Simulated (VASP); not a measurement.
# Ag: convergence, RPA pressure from two volumes

Ag, Fm-3m (no. 225), 1 atom in the cell. PBE, RPA total energies; PAW potentials Ag_GW (PBE set). VASP 6.6.1.

Wanted: pressure from correlation alone within 0.3 GPa.

Long-wave limit: left out; k mesh of the exchange step: 8 × 8 × 8; Volumes (share of the given one): 0.97, 1.03.

## k mesh of the correlation step

| k mesh of the correlation step | Pressure from correlation alone (GPa) | Time (s) |
|---|---|---|
| 2x2x2 | -26.91 | 127 |
| 3x3x3 | -17.32 | 141 |
| 4x4x4 | -14.23 | 153 |
| 6x6x6 | -18.98 | 239 |
| 8x8x8 (reference) | -22.52 | 543 |

## Question

The rows run from the loosest to the tightest. For each series: choose the loosest value from which every tighter one stays within the tolerance.

## Answer

- k mesh of the correlation step: 8x8x8, the tightest run, since the next looser one is off by more than the tolerance (convergence isn't shown beyond it)

## The input

INCAR.step1:
```
ALGO = Normal ; EDIFF = 1E-8
ENCUT = 250 ; GGA = PE
ISMEAR = 0 ; KPAR = 4
LASPH = True ; LCHARG = False
LREAL = False ; LWAVE = True
PREC = Accurate ; SIGMA = 0.1
```

INCAR.step2:
```
AEXX = 1.0 ; AGGAC = 0.0
ALDAC = 0.0 ; ALGO = Eigenval
EDIFF = 1E-8 ; ENCUT = 250
GGA = PE ; ISMEAR = 0
KPAR = 4 ; LASPH = True
LCHARG = False ; LHFCALC = True
LREAL = False ; LWAVE = False
NELM = 1 ; PREC = Accurate
PRECFOCK = Fast ; SIGMA = 0.1
```

INCAR.step3:
```
ALGO = ACFDT ; EDIFF = 1E-8
ENCUT = 250 ; GGA = PE
ISMEAR = 0 ; LASPH = True
LCHARG = False ; LREAL = False
LWAVE = False ; NOMEGA = 16
PREC = Accurate ; PRECFOCK = Fast
SIGMA = 0.1
```

KPOINTS.step1:
```
k-points
0
Gamma
  8 8 8
```

KPOINTS.step3:
```
Automatic mesh
0
Gamma
  8 8 8
  0 0 0
```

POSCAR.step1:
```
Ag
1.0
    0.0000000000      2.0221147508      2.0221147508
    2.0221147508      0.0000000000      2.0221147508
    2.0221147508      2.0221147508      0.0000000000
Ag
1
Direct
    0.0000000000      0.0000000000      0.0000000000
```

POSCAR.step4:
```
Ag
1.0
    0.0000000000      2.0629765630      2.0629765630
    2.0629765630      0.0000000000      2.0629765630
    2.0629765630      2.0629765630      0.0000000000
Ag
1
Direct
    0.0000000000      0.0000000000      0.0000000000
```

Commands (each step's output is kept before the next begins):
```
cat potpaw_PBE.64/Ag_GW/POTCAR > POTCAR
cp INCAR.step1 INCAR
cp KPOINTS.step1 KPOINTS
cp POSCAR.step1 POSCAR
mpirun -np 4 vasp_std > vasp.out
cp INCAR.step2 INCAR
mpirun -np 4 vasp_std > vasp.out
rm WAVECAR CHG
cp INCAR.step3 INCAR
cp KPOINTS.step3 KPOINTS
mpirun -np 4 vasp_std > vasp.out
rm WAVECAR CHG
cp INCAR.step1 INCAR
cp KPOINTS.step1 KPOINTS
cp POSCAR.step4 POSCAR
mpirun -np 4 vasp_std > vasp.out
cp INCAR.step2 INCAR
mpirun -np 4 vasp_std > vasp.out
rm WAVECAR CHG
cp INCAR.step3 INCAR
cp KPOINTS.step3 KPOINTS
mpirun -np 4 vasp_std > vasp.out
```

The chosen input took VASP 6.6.1 543 s on 4 cores (Intel Xeon Platinum 8259CL @ 2.50GHz (Skylake/Cascade Lake)), a shared host.
